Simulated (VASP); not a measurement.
# Lattice of ReB2 across functionals and dispersion corrections, part 2 of 3

How close do the usual functionals, with and without dispersion, come to the cell of ReB2? Left out of this account: 1 further run (vcrelax: its energy ran away). The start is a cell from a database of measured crystal structures.

VASP 6.6.1, plane waves and PAW; the level of theory is named at each step.

Still holding for the runs below: The k-mesh is coarse for a metal.

So far. Step 2 (Relaxation with PBEsol): It ends with a largest force of 0.001 eV/Å and a pressure of 0.03 GPa. The volume lies -0.6 % from that of the database's start, which holds the thermal and zero-point expansion of its experiment. The conventional cell has a = 2.890 and c = 7.483 Å.

**3. Relaxation with r2SCAN**

This step: r2SCAN; plane waves and PAW (Re, B) (VASP 6.6.1).

r2SCAN adds the kinetic-energy density, costs more than a GGA and is run with LASPH.

Contents of INCAR:

```
SYSTEM = ReB2
PREC = Accurate
ENCUT = 520
EDIFF = 1E-06
NELM = 100
ISMEAR = -1
SIGMA = 0.05
LREAL = .FALSE.
ALGO = Normal
METAGGA = R2SCAN
LASPH = .TRUE.
NBANDS = 19
LORBIT = 11
LWAVE = .FALSE.
LCHARG = .FALSE.
KPAR = 4
IBRION = 2
NSW = 60
ISIF = 3
EDIFFG = -0.01
```

Contents of POSCAR:

```
ReB2
1.0
    2.9000000000      0.0000000000      0.0000000000
   -1.4500000000      2.5114736710      0.0000000000
    0.0000000000      0.0000000000      7.4780000000
Re B
2 4
Direct
    0.3333333333      0.6666666667      0.2500000000
    0.6666666667      0.3333333333      0.7500000000
    0.3333333333      0.6666666667      0.5480000000
    0.6666666667      0.3333333333      0.0480000000
    0.3333333333      0.6666666667      0.9520000000
    0.6666666667      0.3333333333      0.4520000000
```

Contents of KPOINTS:

```
Automatic mesh
0
Gamma
9 9 3
0 0 0
```

The projector-augmented-wave data sets are Re and B (PBE family, release 64).

Started as:

```console
$ mpirun -np 4 vasp_std
```

The log of the run:

```text
[banner, memory and clock lines left out]
running    4 mpi-ranks, on    1 nodes
 distrk:  each k-point on    1 cores,    4 groups
 distr:  one band on    1 cores,    1 groups

 POSCAR found type information on POSCAR ReB
 POSCAR found :  2 types and       6 ions
 [... a notice as in an earlier step ...]

 LDA part: xc-table for (None), standard interpolation
 POSCAR, INCAR and KPOINTS ok, starting setup
 FFT: planning ... GRIDC
 FFT: planning ... GRID_SOFT
 FFT: planning ... GRID
 WAVECAR not read
 entering main loop
       N       E                     dE             d eps       ncg     rms          rms(c)
DAV:   1    -0.458301297762E+01   -0.45830E+01   -0.13072E+04  1768   0.161E+03
DAV:   2    -0.135321986650E+03   -0.13074E+03   -0.12227E+03  1726   0.437E+02
DAV:   3    -0.144233354184E+03   -0.89114E+01   -0.83205E+01  1642   0.184E+02
DAV:   4    -0.144474718472E+03   -0.24136E+00   -0.23710E+00  1664   0.156E+01
DAV:   5    -0.144479887877E+03   -0.51694E-02   -0.51205E-02  1672   0.231E+00    0.581E+01
DAV:   6    -0.136996227793E+03    0.74837E+01   -0.29531E+01  1792   0.972E+01    0.106E+01
DAV:   7    -0.136930467733E+03    0.65760E-01   -0.20420E+00  1752   0.279E+01    0.129E+01
DAV:   8    -0.136893370126E+03    0.37098E-01   -0.18806E-01  1696   0.428E+00    0.952E-01
DAV:   9    -0.136887090694E+03    0.62794E-02   -0.91069E-03  1584   0.154E+00    0.512E-01
DAV:  10    -0.136886885638E+03    0.20506E-03   -0.82794E-04  1664   0.696E-01    0.323E-02
DAV:  11    -0.136886901652E+03   -0.16015E-04   -0.56032E-05  1392   0.633E-02    0.163E-02
DAV:  12    -0.136886902271E+03   -0.61917E-06   -0.60817E-06  1272   0.342E-02
   1 F= -.13688690E+03 E0= -.13688090E+03  d E =-.136887E+03
 curvature:   0.00 expect dE= 0.000E+00 dE for cont linesearch  0.000E+00
 trial: gam= 0.00000 g(F)=  0.104E-02 g(S)=  0.408E-02 ort = 0.000E+00 (trialstep = 0.100E+01)
 search vector abs. value=  0.512E-02
 bond charge predicted
       N       E                     dE             d eps       ncg     rms          rms(c)
DAV:   1    -0.136887046129E+03   -0.14448E-03   -0.38356E-01  1277   0.269E+01    0.207E+00
DAV:   2    -0.136885386045E+03    0.16601E-02   -0.12091E-02  1754   0.290E+00    0.641E-01
DAV:   3    -0.136885038147E+03    0.34790E-03   -0.86498E-04  1543   0.226E-01    0.278E-01
DAV:   4    -0.136884970650E+03    0.67497E-04   -0.13722E-04  1661   0.169E-01    0.175E-02
DAV:   5    -0.136884971497E+03   -0.84787E-06   -0.62082E-06  1114   0.378E-02
   2 F= -.13688497E+03 E0= -.13687903E+03  d E =0.193077E-02
[...]
3 F= -.13688781E+03 E0= -.13688183E+03  d E =-.908364E-03
[...]
4 F= -.13688781E+03 E0= -.13688183E+03  d E =-.908398E-03
[...]
5 F= -.13688795E+03 E0= -.13688201E+03  d E =-.141197E-03
 trial-energy change:   -0.000141  1 .order   -0.000145   -0.000392    0.000102
 step:   0.6929(harm=  0.6929)  dis= 0.00163  next Energy=  -136.887966 (dE=-0.155E-03)
 bond charge predicted
       N       E                     dE             d eps       ncg     rms          rms(c)
DAV:   1    -0.136887968234E+03   -0.16591E-04   -0.74371E-04  1428   0.339E-01    0.171E-02
DAV:   2    -0.136887965637E+03    0.25968E-05   -0.23617E-05  1545   0.805E-02    0.108E-02
DAV:   3    -0.136887965302E+03    0.33435E-06   -0.74969E-07   650   0.152E-02
   6 F= -.13688797E+03 E0= -.13688202E+03  d E =-.154633E-03
 curvature:  -0.38 expect dE=-0.185E-04 dE for cont linesearch -0.159E-06
 trial: gam= 0.13325 g(F)=  0.496E-07 g(S)=  0.491E-04 ort =-0.144E-04 (trialstep = 0.838E+00)
 search vector abs. value=  0.540E-04
 reached required accuracy - stopping structural energy minimisation
```

Wall time 2.8 min (4 MPI ranks of AMD EPYC 7R43, shared host); peak memory 0.72 GiB; 11 min of CPU time.

From OUTCAR (step 3):

```text
 Found     24 irreducible k-points:

   NELECT =      26.0000    total number of electrons

 E-fermi :   7.9546

 k-point     1 :       0.0000    0.0000    0.0000
  band No.  band energies     occupation
    ...
      8       5.1723      2.00000
      9       5.5085      2.00000
     10       5.5085      2.00000
     11       5.6858      2.00000
     12       5.6858      2.00000
     13       8.0748      0.16587
     14       8.0748      0.16587
     15      10.4693      0.00000
     16      10.4693      0.00000
     17      12.1815      0.00000
    ...

 k-point     2 :       0.1111    0.0000    0.0000
  band No.  band energies     occupation
    ...
     10       5.3802      2.00000
     11       5.6432      2.00000
     12       5.9388      2.00000
     13       7.3207      1.99999
     14       7.9314      1.22783
     15       9.9251      0.00000
     16      10.1135      0.00000
     17      12.8897      0.00000
     18      13.2733      0.00000
     19      13.4081      0.00000

  Total       -0.0457505     -0.0457505      0.0438756     -0.0000000     -0.0000000     -0.0000000
  in kB       -1.3414891     -1.3414891      1.2865123     -0.0000000     -0.0000000     -0.0000000
  external PRESSURE =      -0.4654886 kB  Pullay stress =       0.0000000 kB

  energy-cutoff  :      520.00
  volume of cell :       54.64
      direct lattice vectors                 reciprocal lattice vectors
     2.902841607 -0.000000000  0.000000000     0.344490033  0.198891413  0.000000000
    -1.451420803  2.513934575  0.000000000     0.000000000  0.397782826  0.000000000
    -0.000000000 -0.000000000  7.487590163    -0.000000000 -0.000000000  0.133554318

 POSITION                                       TOTAL-FORCE (eV/Angst)
 -----------------------------------------------------------------------------------
     -0.00000      1.67596      1.87190        -0.000000     -0.000000      0.000000
      1.45142      0.83798      5.61569         0.000000      0.000000      0.000000
     -0.00000      1.67596      4.10025         0.000000      0.000000     -0.000507
      1.45142      0.83798      0.35645         0.000000      0.000000     -0.000507
     -0.00000      1.67596      7.13114        -0.000000     -0.000000      0.000507
      1.45142      0.83798      3.38734        -0.000000     -0.000000      0.000507
 -----------------------------------------------------------------------------------
    total drift:                               -0.000000      0.000000     -0.000000

  FREE ENERGIE OF THE ION-ELECTRON SYSTEM (eV)
  ---------------------------------------------------
  free  energy   TOTEN  =      -136.8879653025 eV

  energy  without entropy=     -136.8760714387  energy(sigma->0) =     -136.88201837

 total charge
# of ion       s       p       d       tot
------------------------------------------
    1        0.565   0.794   5.019   6.378
    2        0.565   0.794   5.019   6.378
    3        0.696   1.270   0.000   1.966
    4        0.696   1.270   0.000   1.966
    5        0.696   1.270   0.000   1.966
    6        0.696   1.270   0.000   1.966
--------------------------------------------------
tot          3.916   6.668  10.038  20.622

[... 9 parts as in an earlier step ...]

[... 5 further parts left out ...]
```

CONTCAR:

```
ReB2
   1.00000000000000
     2.9028416069080443   -0.0000000000000000    0.0000000000000000
    -1.4514208034540221    2.5139345747700097    0.0000000000000000
    -0.0000000000000000   -0.0000000000000000    7.4875901631733601
  Re              B
     2     4
Direct
     0.3333333332999970    0.6666666667000030    0.2500000000000000
     0.6666666667000030    0.3333333332999970    0.7500000000000000
     0.3333333332999970    0.6666666667000030    0.5476058554487833
     0.6666666667000030    0.3333333332999970    0.0476058554487832
     0.3333333332999970    0.6666666667000030    0.9523941445512167
     0.6666666667000030    0.3333333332999970    0.4523941445512168
```

Relaxation path:

| step | energy less that of the first step (eV) | largest force (eV/Å) | pressure (GPa) | volume (Å³) |
| --- | --- | --- | --- | --- |
| 1 | 0.0000 | 0.0733 | 1.18 | 54.46 |
| 2 | 0.0019 | 0.0078 | -2.46 | 54.99 |
| 3 | -0.0009 | 0.0444 | -0.13 | 54.65 |
| 4 | -0.0009 | 0.0427 | -0.15 | 54.66 |
| 5 | -0.0011 | 0.0088 | 0.00 | 54.64 |
| 6 | -0.0011 | 0.0005 | -0.05 | 54.64 |

| conventional cell, symmetrised | before | after | change |
| --- | --- | --- | --- |
| a (Å) | 2.900 | 2.903 | +0.1 % |
| b (Å) | 2.900 | 2.903 | +0.1 % |
| c (Å) | 7.478 | 7.488 | +0.1 % |
| volume (Å³/atom) | 9.08 | 9.11 | +0.3 % |

The relaxed structure:

```cif
data_structure
_symmetry_space_group_name_H-M 'P 1'
_symmetry_Int_Tables_number 1
_cell_length_a 2.9028
_cell_length_b 2.9028
_cell_length_c 7.4876
_cell_angle_alpha 90.000
_cell_angle_beta 90.000
_cell_angle_gamma 120.000
_cell_volume 54.64
loop_
_atom_site_label
_atom_site_type_symbol
_atom_site_fract_x
_atom_site_fract_y
_atom_site_fract_z
_atom_site_occupancy
Re1 Re 0.33333 0.66667 0.25000 1
Re2 Re 0.66667 0.33333 0.75000 1
B3 B 0.33333 0.66667 0.54761 1
B4 B 0.66667 0.33333 0.04761 1
B5 B 0.33333 0.66667 0.95239 1
B6 B 0.66667 0.33333 0.45239 1
```

This step gave:

- free energy (TOTEN): -136.8880 eV
- energy at zero smearing: -136.8820 eV
- Fermi energy: 7.955 eV
- pressure: -0.04655 GPa
- SCF cycles over all ionic steps: 32

It ends at 9.107 Å³/atom, +0.3 % from the start, with -0.05 GPa left. The conventional cell has a = 2.903 and c = 7.488 Å.

**4. Relaxation with r2SCAN + rVV10**

This step: r2SCAN with rVV10; plane waves and PAW (Re, B) (VASP 6.6.1).

LUSE_VDW switches on a nonlocal correlation term for dispersion.

Changes to INCAR since step 3:

```diff
@@ -10,2 +10,6 @@
 METAGGA = R2SCAN
+LUSE_VDW = .TRUE.
+IVDW_NL = 2
+BPARAM = 11.95
+CPARAM = 0.0093
 LASPH = .TRUE.
```

POSCAR is that of step 3.

KPOINTS is that of step 3.

Started as:

```console
$ mpirun -np 4 vasp_std
```

The log of the run:

```text
[banner, memory and clock lines left out]
running    4 mpi-ranks, on    1 nodes
[...]
|                                                                             |
|               ----> ADVICE to this user running VASP <----                  |
|                                                                             |
|     You have switched on vdW-DFT.                                           |
|     This routine was written and supplied by Jiri Klimes. We recommend      |
|     that you carefully read and cite the following publications:            |
|       J. Klimes, D.R. Bowler, A. Michelides                                 |
|          J. Phys.: Cond Matt. 22 022201 (2010)                              |
|       J. Klimes, D.R. Bowler, A. Michelides                                 |
|          Phys. Rev. B. 83, 195131 (2011)                                    |
|     and references therein.                                                 |
|                                                                             |

[...]
DAV:  11    -0.136621217121E+03   -0.14744E-04   -0.57981E-05  1424   0.646E-02    0.156E-02
Total rVV10 correction in eV:      0.2653924    35.8663177
Total rVV10 correction in eV:      0.2653924    35.8663177
Total rVV10 correction in eV:      0.2653924    35.8663177
Total rVV10 correction in eV:      0.2653924    35.8663177
DAV:  12    -0.136621217552E+03   -0.43103E-06   -0.59603E-06  1272   0.342E-02
Total rVV10 correction in eV:      0.2653949    35.8663177
Total rVV10 correction in eV:      0.2653949    35.8663177
Total rVV10 correction in eV:      0.2653949    35.8663177
Total rVV10 correction in eV:      0.2653949    35.8663177
Total rVV10 correction in eV:      0.2653950    35.8663177
Total rVV10 correction in eV:      0.2653950    35.8663177
Total rVV10 correction in eV:      0.2653950    35.8663177
Total rVV10 correction in eV:      0.2653950    35.8663177
   1 F= -.13662122E+03 E0= -.13661524E+03  d E =-.136621E+03
[... from here on, the cycles between the ionic steps are left out ...]
   2 F= -.13662119E+03 E0= -.13661550E+03  d E =0.279294E-04
   3 F= -.13662167E+03 E0= -.13661583E+03  d E =-.449507E-03
   4 F= -.13662176E+03 E0= -.13661604E+03  d E =-.920034E-04
   5 F= -.13662180E+03 E0= -.13661605E+03  d E =-.137330E-03
[...]
reached required accuracy - stopping structural energy minimisation
```

It took 4.4 min on 4 MPI ranks; peak memory 1.1 GiB.

OUTCAR, selected parts (step 4):

```text
  Total        0.0145119      0.0145119      0.0119606      0.0000000     -0.0000000      0.0000000
  in kB        0.4266966      0.4266966      0.3516788      0.0000000     -0.0000000      0.0000000
  external PRESSURE =       0.4016907 kB  Pullay stress =       0.0000000 kB

 POSITION                                       TOTAL-FORCE (eV/Angst)
 -----------------------------------------------------------------------------------
     -0.00000      1.67369      1.87177         0.000000     -0.000000     -0.000000
      1.44946      0.83685      5.61530         0.000000      0.000000     -0.000000
     -0.00000      1.67369      4.10005        -0.000000     -0.000000     -0.000905
      1.44946      0.83685      0.35651        -0.000000     -0.000000     -0.000905
     -0.00000      1.67369      7.13055         0.000000      0.000000      0.000905
      1.44946      0.83685      3.38702         0.000000      0.000000      0.000905
 -----------------------------------------------------------------------------------
    total drift:                               -0.000000      0.000000     -0.000000

  FREE ENERGIE OF THE ION-ELECTRON SYSTEM (eV)
  ---------------------------------------------------
  free  energy   TOTEN  =      -136.6218043895 eV

  energy  without entropy=     -136.6102856491  energy(sigma->0) =     -136.61604502

[... 2 parts as in an earlier step ...]

[... 2 further parts left out ...]
[key lines of the parts left out:]
E-fermi :   7.9878
```

Step by step:

```csv
step,energy less that of the first step (eV),largest force (eV/Å),pressure (GPa),volume (Å³)
1,0.0000,0.0642,0.36,54.46
2,0.0000,0.0020,-0.97,54.63
3,-0.0004,0.0332,-0.29,54.54
4,-0.0005,0.0167,0.23,54.46
5,-0.0006,0.0009,0.04,54.49
```

| conventional cell, symmetrised | before | after | change |
| --- | --- | --- | --- |
| a (Å) | 2.900 | 2.899 | -0.0 % |
| b (Å) | 2.900 | 2.899 | -0.0 % |
| c (Å) | 7.478 | 7.487 | +0.1 % |
| volume (Å³/atom) | 9.08 | 9.08 | +0.0 % |

The relaxed structure:

```xyz
6
Lattice="2.8989 0.0000 0.0000 -1.4495 2.5105 0.0000 0.0000 0.0000 7.4871" Properties=species:S:1:pos:R:3 pbc="T T T"
Re    0.0000    1.6737    1.8718
Re    1.4495    0.8368    5.6153
B     0.0000    1.6737    4.1000
B     1.4495    0.8368    0.3565
B     0.0000    1.6737    7.1305
B     1.4495    0.8368    3.3870
```

It ends at 9.082 Å³/atom, under 0.05 % from the start, with 0.04 GPa left. The conventional cell has a = 2.899 and c = 7.487 Å. Against plain r2SCAN, the dispersion term moves a by -0.1 % and c by -0.0 %.

**5. Relaxation with optB88-vdW**

This step: optB88-vdW; plane waves and PAW (Re, B) (VASP 6.6.1).

optB88-vdW pairs nonlocal correlation with a B88-type exchange refitted to the binding of molecular dimers.

Changes to INCAR since step 4:

```diff
@@ -9,7 +9,7 @@
 ALGO = Normal
-METAGGA = R2SCAN
+GGA = BO
+AGGAC = 0
 LUSE_VDW = .TRUE.
-IVDW_NL = 2
-BPARAM = 11.95
-CPARAM = 0.0093
+PARAM1 = 0.1833333333
+PARAM2 = 0.22
 LASPH = .TRUE.
```

POSCAR is that of step 4.

KPOINTS is that of step 4.

Started as:

```console
$ mpirun -np 4 vasp_std
```

The log of the run:

```text
[banner, memory and clock lines left out]
running    4 mpi-ranks, on    1 nodes
[...]
[... a notice as in an earlier step ...]

 [... a notice as in an earlier step ...]

 LDA part: xc-table for (Slater+PW92), standard interpolation
 POSCAR, INCAR and KPOINTS ok, starting setup
[...]
entering main loop
       N       E                     dE             d eps       ncg     rms          rms(c)
DAV:   1     0.835712067732E+02    0.83571E+02   -0.12599E+04  1771   0.155E+03
DAV:   2    -0.431938229012E+02   -0.12677E+03   -0.11880E+03  1705   0.424E+02
DAV:   3    -0.521060616103E+02   -0.89122E+01   -0.83651E+01  1651   0.177E+02
DAV:   4    -0.523640773866E+02   -0.25802E+00   -0.25391E+00  1650   0.154E+01
[...]
DAV:  11    -0.455691755557E+02   -0.55807E-05   -0.38570E-05  1648   0.134E-01    0.179E-02
DAV:  12    -0.455691789521E+02   -0.33964E-05   -0.57795E-06  1272   0.408E-02    0.259E-03
DAV:  13    -0.455691792464E+02   -0.29428E-06   -0.26672E-07   752   0.152E-02
   1 F= -.45569179E+02 E0= -.45563020E+02  d E =-.455692E+02
[... from here on, the cycles between the ionic steps are left out ...]
   2 F= -.45503296E+02 E0= -.45497009E+02  d E =0.658830E-01
   3 F= -.45594386E+02 E0= -.45588201E+02  d E =-.252072E-01
   4 F= -.45594390E+02 E0= -.45588208E+02  d E =-.252105E-01
   5 F= -.45595559E+02 E0= -.45589345E+02  d E =-.116884E-02
   6 F= -.45595637E+02 E0= -.45589432E+02  d E =-.124724E-02
   7 F= -.45595756E+02 E0= -.45589718E+02  d E =-.118636E-03
   8 F= -.45595768E+02 E0= -.45589694E+02  d E =-.130707E-03
[...]
reached required accuracy - stopping structural energy minimisation
```

Run time: 4.4 min. Hardware: 4 MPI ranks; peak memory 1.5 GiB; 17 min of CPU time.

From OUTCAR (step 5):

```text
  Total       -0.0251510     -0.0251510     -0.0332552      0.0000000     -0.0000000      0.0000000
  in kB       -0.7256977     -0.7256977     -0.9595320      0.0000000     -0.0000000      0.0000000
  external PRESSURE =      -0.8036424 kB  Pullay stress =       0.0000000 kB

 POSITION                                       TOTAL-FORCE (eV/Angst)
 -----------------------------------------------------------------------------------
     -0.00000      1.68369      1.88483         0.000000      0.000000      0.000000
      1.45812      0.84185      5.65449        -0.000000     -0.000000      0.000000
     -0.00000      1.68369      4.12305         0.000000     -0.000000     -0.000159
      1.45812      0.84185      0.35338         0.000000     -0.000000     -0.000159
     -0.00000      1.68369      7.18594        -0.000000      0.000000      0.000159
      1.45812      0.84185      3.41628        -0.000000      0.000000      0.000159
 -----------------------------------------------------------------------------------
    total drift:                               -0.000000      0.000000     -0.000000

  FREE ENERGIE OF THE ION-ELECTRON SYSTEM (eV)
  ---------------------------------------------------
  free  energy   TOTEN  =       -45.5957676434 eV

  energy  without entropy=      -45.5836203360  energy(sigma->0) =      -45.58969399

[... 2 parts as in an earlier step ...]

[... 2 further parts left out ...]
[key lines of the parts left out:]
E-fermi :   7.7734
```

Step by step:

```
step  energy less that of the first step (eV)  largest force (eV/Å)  pressure (GPa)  volume (Å³)
   1                                   0.0000                0.1877            7.01        54.46
   2                                   0.0659                0.0283          -12.33        57.65
   3                                  -0.0252                0.1227           -0.21        55.54
   4                                  -0.0252                0.1238           -0.08        55.52
   5                                  -0.0264                0.0100            0.00        55.54
   6                                  -0.0265                0.0163           -0.02        55.53
   7                                  -0.0266                0.0046           -0.09        55.53
   8                                  -0.0266                0.0002           -0.08        55.53
```

| conventional cell, symmetrised | before | after | change |
| --- | --- | --- | --- |
| a (Å) | 2.900 | 2.916 | +0.6 % |
| b (Å) | 2.900 | 2.916 | +0.6 % |
| c (Å) | 7.478 | 7.539 | +0.8 % |
| volume (Å³/atom) | 9.08 | 9.25 | +2.0 % |

Final coordinates:

```xyz
6
Lattice="2.9162 0.0000 0.0000 -1.4581 2.5255 0.0000 0.0000 0.0000 7.5393" Properties=species:S:1:pos:R:3 pbc="T T T"
Re    0.0000    1.6837    1.8848
Re    1.4581    0.8418    5.6545
B     0.0000    1.6837    4.1230
B     1.4581    0.8418    0.3534
B     0.0000    1.6837    7.1859
B     1.4581    0.8418    3.4163
```

It ends at 9.255 Å³/atom, +2.0 % from the start, with -0.08 GPa left. The conventional cell has a = 2.916 and c = 7.539 Å.

(Part 2 of 3 ends here.)

[Lines on the potential files, build, host, timing and source positions are cut from VASP's logs without a mark.]

[Logs are printed without paths, hosts, clocks, repeated set-up lines and the standing remarks that a program may print on its own settings, such as how far it seeks lower states.]

[Hosts, paths, dates, database ids (printed as entryN), source tags and the programs' standing remarks are cut or masked in the printed files.]

[A measured line is paired with the nearest computed mode of its activity, which favours agreement.]

[In band tables of VASP the shares of atoms and orbitals are scaled to a sum of 1 inside the atoms' spheres.]
